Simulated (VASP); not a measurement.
# MnAs: structure and properties in VASP, part 5 of 13

Aim: relax MnAs with LDA + U, compute its properties on that cell and hold them against experiment. The start is a computed cell from the Materials Project.

VASP 6.6.1, plane waves and PAW; the level of theory is named at each step.

Still holding for the runs below: A U on the itinerant d states of such a compound is hard to justify; it moves the bands at the Fermi level and favours large moments.

So far, largest spin moment in the PAW sphere (μB): step 2 (magnetic order: ferromagnetic) 4.17; step 3 (magnetic order: antiferromagnetic within the cell) 4.14; step 4 (magnetic order: antiferromagnetic, q = (0, 0, 1/2)) 4.14; step 5 (magnetic order: antiferromagnetic, q = (1/2, 1/2, 1/2)) 4.12.

## Step 6: Magnetic order: antiferromagnetic, q = (1/2, 1/2, 0)

Level of this step: LDA, DFT+U (Mn d 5 eV), spin-polarised from an antiferromagnetic start; plane waves and PAW (Mn_pv, As) (VASP).

Next, a pattern with opposite moments, which needs a doubled cell; q is given in the reciprocal vectors of the primitive cell.

INCAR

```
SYSTEM = MnAs
PREC = Accurate
ENCUT = 400
EDIFF = 1E-06
NELM = 100
ISMEAR = 0
SIGMA = 0.05
LREAL = .FALSE.
ALGO = Normal
GGA = CA
NBANDS = 48
ISPIN = 2
MAGMOM = 4 -4 4 -4 0 0 0 0
LDAU = .TRUE.
LDAUTYPE = 2
LDAUL = 2 -1
LDAUU = 5 0
LDAUJ = 0 0
LDAUPRINT = 1
LASPH = .TRUE.
LMAXMIX = 4
LORBIT = 11
LWAVE = .FALSE.
LCHARG = .FALSE.
KPAR = 8
ISIF = 2
```

POSCAR

```
MnAs
1.0
    7.4949679480      0.0000000000      0.0000000000
    1.8737419870      3.2454163217      0.0000000000
    0.0000000000      0.0000000000      5.7162292751
Mn As
4 4
Direct
    0.0000000000      0.0000000000      0.0000000000
    0.5000000000      0.0000000000      0.0000000000
    0.0000000000      0.0000000000      0.5000000000
    0.5000000000      0.0000000000      0.5000000000
    0.1666666700      0.3333333300      0.7500000000
    0.6666666700      0.3333333300      0.7500000000
    0.8333333300      0.6666666700      0.2500000000
    0.3333333300      0.6666666700      0.2500000000
```

KPOINTS

```
Automatic mesh
0
Gamma
7 7 4
0 0 0
```

The projector-augmented-wave data sets are Mn_pv and As (LDA family, release 64).

Launch:

```sh
mpirun -np 8 vasp_std
```

Log:

```text
[... set-up lines as in an earlier step ...]
 entering main loop
       N       E                     dE             d eps       ncg     rms          rms(c)
DAV:   1     0.717928336940E+03    0.71793E+03   -0.33810E+04 10696   0.135E+03
DAV:   2     0.126707432874E+02   -0.70526E+03   -0.67814E+03  9488   0.419E+02
DAV:   3    -0.471632285185E+02   -0.59834E+02   -0.57601E+02 11856   0.126E+02
DAV:   4    -0.494767340004E+02   -0.23135E+01   -0.22996E+01 10472   0.226E+01
DAV:   5    -0.495136453564E+02   -0.36911E-01   -0.36900E-01 10840   0.343E+00    0.221E+01
DAV:   6    -0.499767946874E+02   -0.46315E+00   -0.62517E+01 10528   0.702E+01    0.294E+01
DAV:   7    -0.498520665606E+02    0.12473E+00   -0.11649E+01  9848   0.271E+01    0.109E+01
DAV:   8    -0.498313013731E+02    0.20765E-01   -0.14664E+00 11808   0.857E+00    0.643E+00
DAV:   9    -0.498037684646E+02    0.27533E-01   -0.20595E-01 11752   0.341E+00    0.223E+00
DAV:  10    -0.498214090646E+02   -0.17641E-01   -0.50166E-02 11648   0.181E+00    0.740E-01
DAV:  11    -0.498224481187E+02   -0.10391E-02   -0.13798E-02 12072   0.687E-01    0.304E-01
DAV:  12    -0.498231135881E+02   -0.66547E-03   -0.71652E-04 10480   0.171E-01    0.144E-01
DAV:  13    -0.498233108891E+02   -0.19730E-03   -0.26349E-04 11744   0.978E-02    0.356E-02
DAV:  14    -0.498233168745E+02   -0.59854E-05   -0.52311E-05  9728   0.448E-02    0.278E-02
DAV:  15    -0.498233222122E+02   -0.53377E-05   -0.12801E-05 10992   0.247E-02    0.106E-02
DAV:  16    -0.498233228413E+02   -0.62905E-06   -0.24363E-06  8984   0.808E-03
   1 F= -.49823323E+02 E0= -.49821351E+02  d E =-.394331E-02  mag=    -0.0000
```

The job ended after 1.9 min (8 MPI ranks of Intel Xeon Platinum 8375C at 2.90GHz (Ice Lake), shared host; peak memory 3.1 GiB).

OUTCAR, selected parts (step 6):

```text
   k-points           NKPTS =     48   k-points in BZ     NKDIM =     48   number of bands    NBANDS=     48

   ENCUT  =  400.0 eV  29.40 Ry    5.42 a.u.  12.22  6.11  9.32*2*pi/ulx,y,z

   NELECT =      72.0000    total number of electrons

atom =   1  type =  1  l = 2

 onsite density matrix

spin component  1

  0.9150 -0.0022  0.0016  0.0196 -0.0019
 -0.0022  0.8974  0.0015  0.0106  0.0170
  0.0016  0.0015  0.9260 -0.0025 -0.0009
  0.0196  0.0106 -0.0025  0.8851 -0.0022
 -0.0019  0.0170 -0.0009 -0.0022  0.9127

spin component  2

  0.0859  0.0050  0.0006 -0.0611 -0.0103
  0.0050  0.1159  0.0016 -0.0044 -0.0553
  0.0006  0.0016  0.0551 -0.0028 -0.0003
 -0.0611 -0.0044 -0.0028  0.1210  0.0050
 -0.0103 -0.0553 -0.0003  0.0050  0.0740

 occupancies and eigenvectors

  o =  0.0336  v =  0.0000  0.0000  0.0000  0.0000  0.0000  0.4178  0.4758  0.0000  0.2747  0.7236      0.0000  0.0000  0.0000  0.0000  0.0000  0.0000  0.0000  0.0000  0.0000  0.0000
  o =  0.0416  v =  0.0000  0.0000  0.0000  0.0000  0.0000 -0.6769  0.3073 -0.1064 -0.5322  0.3908      0.0000  0.0000  0.0000  0.0000  0.0000  0.0000  0.0000  0.0000  0.0000  0.0000
  o =  0.0552  v =  0.0000  0.0000  0.0000  0.0000  0.0000  0.0857 -0.0232 -0.9940  0.0401 -0.0495      0.0000  0.0000  0.0000  0.0000  0.0000  0.0000  0.0000  0.0000  0.0000  0.0000
  o =  0.1477  v =  0.0000  0.0000  0.0000  0.0000  0.0000  0.2747 -0.7236 -0.0000 -0.4178  0.4758      0.0000  0.0000  0.0000  0.0000  0.0000  0.0000  0.0000  0.0000  0.0000  0.0000
  o =  0.1736  v =  0.0000  0.0000  0.0000  0.0000  0.0000 -0.5333 -0.3938 -0.0246  0.6820  0.3079      0.0000  0.0000  0.0000  0.0000  0.0000  0.0000  0.0000  0.0000  0.0000  0.0000
  o =  0.8694  v = -0.3553 -0.4550  0.0603  0.7880  0.2051  0.0000  0.0000  0.0000  0.0000  0.0000      0.0000  0.0000  0.0000  0.0000  0.0000  0.0000  0.0000  0.0000  0.0000  0.0000
  o =  0.8913  v =  0.3061 -0.6848  0.0000 -0.3953  0.5302  0.0000  0.0000  0.0000  0.0000  0.0000      0.0000  0.0000  0.0000  0.0000  0.0000  0.0000  0.0000  0.0000  0.0000  0.0000
  o =  0.9238  v =  0.3953  0.5302  0.0000  0.3061  0.6848  0.0000  0.0000  0.0000  0.0000  0.0000      0.0000  0.0000  0.0000  0.0000  0.0000  0.0000  0.0000  0.0000  0.0000  0.0000
  o =  0.9253  v =  0.6877 -0.1945 -0.4669  0.3369 -0.3971  0.0000  0.0000  0.0000  0.0000  0.0000      0.0000  0.0000  0.0000  0.0000  0.0000  0.0000  0.0000  0.0000  0.0000  0.0000
  o =  0.9264  v =  0.3883 -0.0718  0.8822  0.1244 -0.2242  0.0000  0.0000  0.0000  0.0000  0.0000      0.0000  0.0000  0.0000  0.0000  0.0000  0.0000  0.0000  0.0000  0.0000  0.0000

atom =   2  type =  1  l = 2

 onsite density matrix

spin component  1

spin component  2

 occupancies and eigenvectors

  o =  0.0336  v =  0.4178  0.4758  0.0000  0.2747  0.7236  0.0000  0.0000  0.0000  0.0000  0.0000      0.0000  0.0000  0.0000  0.0000  0.0000  0.0000  0.0000  0.0000  0.0000  0.0000
  o =  0.0416  v = -0.6769  0.3073 -0.1064 -0.5322  0.3908  0.0000  0.0000  0.0000  0.0000  0.0000      0.0000  0.0000  0.0000  0.0000  0.0000  0.0000  0.0000  0.0000  0.0000  0.0000
  o =  0.0552  v =  0.0857 -0.0232 -0.9940  0.0401 -0.0495  0.0000  0.0000  0.0000  0.0000  0.0000      0.0000  0.0000  0.0000  0.0000  0.0000  0.0000  0.0000  0.0000  0.0000  0.0000
  o =  0.1477  v =  0.2747 -0.7236 -0.0000 -0.4178  0.4758  0.0000  0.0000  0.0000  0.0000  0.0000      0.0000  0.0000  0.0000  0.0000  0.0000  0.0000  0.0000  0.0000  0.0000  0.0000
  o =  0.1736  v = -0.5333 -0.3938 -0.0246  0.6820  0.3079  0.0000  0.0000  0.0000  0.0000  0.0000      0.0000  0.0000  0.0000  0.0000  0.0000  0.0000  0.0000  0.0000  0.0000  0.0000
  o =  0.8694  v =  0.0000  0.0000  0.0000  0.0000  0.0000 -0.3553 -0.4550  0.0603  0.7880  0.2051      0.0000  0.0000  0.0000  0.0000  0.0000  0.0000  0.0000  0.0000  0.0000  0.0000
[...]
o =  0.0416  v =  0.6769  0.3073  0.1064 -0.5322 -0.3908  0.0000  0.0000  0.0000  0.0000  0.0000      0.0000  0.0000  0.0000  0.0000  0.0000  0.0000  0.0000  0.0000  0.0000  0.0000
  o =  0.0552  v =  0.0857  0.0232 -0.9940 -0.0401 -0.0495  0.0000  0.0000  0.0000  0.0000  0.0000      0.0000  0.0000  0.0000  0.0000  0.0000  0.0000  0.0000  0.0000  0.0000  0.0000
  o =  0.1477  v =  0.2747  0.7236 -0.0000  0.4178  0.4758  0.0000  0.0000  0.0000  0.0000  0.0000      0.0000  0.0000  0.0000  0.0000  0.0000  0.0000  0.0000  0.0000  0.0000  0.0000
  o =  0.1736  v = -0.5333  0.3938 -0.0246 -0.6820  0.3079  0.0000  0.0000  0.0000  0.0000  0.0000      0.0000  0.0000  0.0000  0.0000  0.0000  0.0000  0.0000  0.0000  0.0000  0.0000
  o =  0.8694  v =  0.0000  0.0000  0.0000  0.0000  0.0000 -0.3553  0.4550  0.0603 -0.7880  0.2051      0.0000  0.0000  0.0000  0.0000  0.0000  0.0000  0.0000  0.0000  0.0000  0.0000
  o =  0.8913  v =  0.0000  0.0000  0.0000  0.0000  0.0000  0.3061  0.6848  0.0000  0.3953  0.5302      0.0000  0.0000  0.0000  0.0000  0.0000  0.0000  0.0000  0.0000  0.0000  0.0000
  o =  0.9238  v =  0.0000  0.0000  0.0000  0.0000  0.0000  0.3953 -0.5302  0.0000 -0.3061  0.6848      0.0000  0.0000  0.0000  0.0000  0.0000  0.0000  0.0000  0.0000  0.0000  0.0000
  o =  0.9253  v =  0.0000  0.0000  0.0000  0.0000  0.0000  0.6877  0.1945 -0.4669 -0.3369 -0.3971      0.0000  0.0000  0.0000  0.0000  0.0000  0.0000  0.0000  0.0000  0.0000  0.0000
  o =  0.9264  v =  0.0000  0.0000  0.0000  0.0000  0.0000  0.3883  0.0718  0.8822 -0.1244 -0.2242      0.0000  0.0000  0.0000  0.0000  0.0000  0.0000  0.0000  0.0000  0.0000  0.0000

 E-fermi :   6.5848

 spin component 1
 k-point     1 :       0.0000    0.0000    0.0000
  band No.  band energies     occupation
    ...
     30       3.3964      1.00000
     31       4.5457      1.00000
     32       4.9084      1.00000
     33       5.2352      1.00000
     34       6.3831      1.00000
     35       7.0987      0.00000
     36       7.1033      0.00000
     37       7.1228      0.00000
     38       7.4502      0.00000
     39       8.0968      0.00000
    ...

 k-point     2 :       0.1429    0.0000    0.0000
  band No.  band energies     occupation
    ...
     30       3.5292      1.00000
     31       4.5190      1.00000
     32       4.9884      1.00000
     33       5.3907      1.00000
     34       6.1004      1.00000
     35       6.6742      0.00573
     36       6.7551      0.00000
     37       7.1679      0.00000
     38       7.7995      0.00000
     39       7.9958      0.00000
    ...

  Total        0.4042109      1.3023274      4.2401085      0.7777917      0.0000000     -0.0000000
  in kB        4.6576701     15.0065522     48.8582288      8.9623949      0.0000000     -0.0000000
  external PRESSURE =      22.8408170 kB  Pullay stress =       0.0000000 kB

 POSITION                                       TOTAL-FORCE (eV/Angst)
 -----------------------------------------------------------------------------------
      0.00000      0.00000      0.00000        -0.000000      0.000000     -0.000000
      3.74748      0.00000      0.00000        -0.000000      0.000000     -0.000000
      0.00000      0.00000      2.85811        -0.000000      0.000000     -0.000000
      3.74748      0.00000      2.85811        -0.000000      0.000000     -0.000000
      1.87374      1.08181      4.28717        -0.071250      0.041136     -0.000000
      5.62123      1.08181      4.28717        -0.071250      0.041136      0.000000
      7.49497      2.16361      1.42906         0.071250     -0.041136     -0.000000
      3.74748      2.16361      1.42906         0.071250     -0.041136     -0.000000
 -----------------------------------------------------------------------------------
    total drift:                               -0.000000     -0.000000     -0.000000

  FREE ENERGIE OF THE ION-ELECTRON SYSTEM (eV)
  ---------------------------------------------------
  free  energy   TOTEN  =       -49.8233228413 eV

  energy  without entropy=      -49.8193795308  energy(sigma->0) =      -49.82135119

 magnetization (x)
# of ion       s       p       d       tot
------------------------------------------
    1        0.019   0.027   4.075   4.121
    2       -0.019  -0.027  -4.075  -4.121
    3        0.019   0.027   4.075   4.121
    4       -0.019  -0.027  -4.075  -4.121
    5        0.008  -0.032   0.003  -0.021
    6       -0.008   0.032  -0.003   0.021
    7        0.008  -0.032   0.003  -0.021
    8       -0.008   0.032  -0.003   0.021
--------------------------------------------------
tot          0.000   0.000  -0.000  -0.000

[... 2 parts as in an earlier step ...]

[... 13 further parts left out ...]
```

At this level the cell is under a pressure of 2.3 GPa, so at these settings it is away from equilibrium.

This step gave:

- irreducible k-points: 48
- symmetry operations: 8
- free energy (TOTEN): -49.82 eV
- energy at zero smearing: -49.82 eV
- Fermi energy: 6.585 eV
- pressure: 2.284 GPa

Spin moment in the PAW sphere by atom:

```csv
atom,spin moment in the PAW sphere (μB)
Mn1,4.12
Mn2,-4.12
Mn3,4.12
Mn4,-4.12
As5,-0.02
As6,0.02
As7,-0.02
As8,0.02
```

Force by atom:

```csv
atom,x (eV/Å),y (eV/Å),z (eV/Å),size
Mn1,0.0000,0.0000,0.0000,0.0000
Mn2,0.0000,0.0000,0.0000,0.0000
Mn3,0.0000,0.0000,0.0000,0.0000
Mn4,0.0000,0.0000,0.0000,0.0000
As5,-0.0712,0.0411,0.0000,0.0823
As6,-0.0712,0.0411,0.0000,0.0823
As7,0.0712,-0.0411,0.0000,0.0823
As8,0.0712,-0.0411,0.0000,0.0823
```

The energy lies +95.6 meV an atom from the first pattern. The run ends antiferromagnetic with a largest moment of 4.12 μB, and the mesh shows no gap.

## Step 7: The orders side by side

This step: collinear orders at LDA, DFT+U (Mn d 5 eV); plane waves and PAW (VASP 6.6.1).

Derived from the runs above.

Patterns, by row:

```csv
start,atoms,energy less that of the first (meV/atom),largest site moment (μB),end state
ferromagnetic,4,0,4.17,ferromagnetic
antiferromagnetic within the cell,4,111.2,4.14,antiferromagnetic
"antiferromagnetic, q = (0, 0, 1/2)",8,66.1,4.14,antiferromagnetic
"antiferromagnetic, q = (1/2, 1/2, 1/2)",8,70.6,4.12,antiferromagnetic
"antiferromagnetic, q = (1/2, 1/2, 0)",8,95.6,4.12,antiferromagnetic
```

The session goes on in the lowest magnetic state found: ferromagnetic. The next one lies 66.1 meV an atom higher.

[end of part 5 of 13]

[Lines on the potential files, build, host, timing and source positions are cut from VASP's logs without a mark.]

[Logs are printed without paths, hosts, clocks, repeated set-up lines and the standing remarks that a program may print on its own settings, such as how far it seeks lower states.]

[Hosts, paths, dates, database ids (printed as entryN), source tags and the programs' standing remarks are cut or masked in the printed files.]

[A measured line is paired with the nearest computed mode of its activity, which favours agreement.]

[In band tables of VASP the shares of atoms and orbitals are scaled to a sum of 1 inside the atoms' spheres.]
